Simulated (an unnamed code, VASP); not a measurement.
Two plane-wave programs on Si

Contents of INCAR:

```
PREC = Accurate
ENCUT = 520
EDIFF = 1E-6
ISMEAR = 0
SIGMA = 0.05
LREAL = F
LASPH = T
NELM = 100
ALGO = Normal
ISIF = 2
LWAVE = F
LCHARG = T
GGA = PE
LELF = T
LVHAR = T
NBANDS = 16
```

KPOINTS

```
regular mesh
0
Gamma
  12 12 6
```

Contents of POSCAR:

```
Si
1.0
    3.8182503661      0.0000000000      0.0000000000
   -1.9091251831      3.3067018151      0.0000000000
    0.0000000000      0.0000000000      6.4746071459
Si
4
Direct
    0.3333333333      0.6666666667      0.0817861204
    0.6666666667      0.3333333333      0.5817861204
    0.3333333333      0.6666666667      0.4182138796
    0.6666666667      0.3333333333      0.9182138796
```

Input for the unnamed code:

```yaml
crystal:
  lattice:
    - [3.8182503661, 0.0, 0.0]
    - [-1.9091251831, 3.3067018151, 0.0]
    - [0.0, 0.0, 6.4746071459]
  atoms:
    - { symbol: Si, position: [0.3333333333, 0.6666666667, 0.0817861204] }
    - { symbol: Si, position: [0.6666666667, 0.3333333333, 0.5817861204] }
    - { symbol: Si, position: [0.3333333333, 0.6666666667, 0.4182138796] }
    - { symbol: Si, position: [0.6666666667, 0.3333333333, 0.9182138796] }
basis:
  ecutwfc: 420
kpoints:
  mp_grid: { grid: [12, 12, 6] }
hamiltonian:
  xc: pbe
  pseudopotentials: { kind: paw, paw: { folder: soft_1 } }
scf:
  occupations: { method: gaussian, width: 0.05 }
output:
  forces: true
  stress: true
  eigenvalues: true
```

Alike in both runs: task single point; functional PBE; k mesh 12 × 12 × 6; occupations gaussian, width 0.05 eV; no spin polarisation.

|  | VASP | unnamed code |
| --- | --- | --- |
| version | VASP 6.6.1 | unnamed code |
| potentials or method | VASP PAW PBE potentials, release 64 (Si), cutoff 520 eV | scalar-relativistic, plane waves, PAW |
| valence electrons in the cell | 16 | 16 |

```tsv
	VASP	unnamed code	unnamed code less VASP
gap on the k mesh at the Fermi level (eV)	none	none	-
pressure (GPa)	0.8	0.9	+0.07
traceless stress, the component that is largest in VASP (GPa)	7.93	8.02	+0.095
rms of the force components (eV/Å)	2.066	2.072	+0.0067
```

Atom by atom the forces differ by 0.007 eV/Å (rms over components). A gap of «none» marks a metal or a gap that the smearing closes.

Time and hardware:

- unnamed code: 4.1 s of wall time on 2 threads of an Arm Neoverse N1, started by `dft run input.yaml --threads 2 --pin off --max-ram 4096MiB --backend cpu --events-out ev --progress --plain --runs-dir out`.

Each run was timed once on a host shared with other jobs, which can slow it. A time includes anything else that the run computed. The unnamed code was a development build. These times show the scale of the cost.
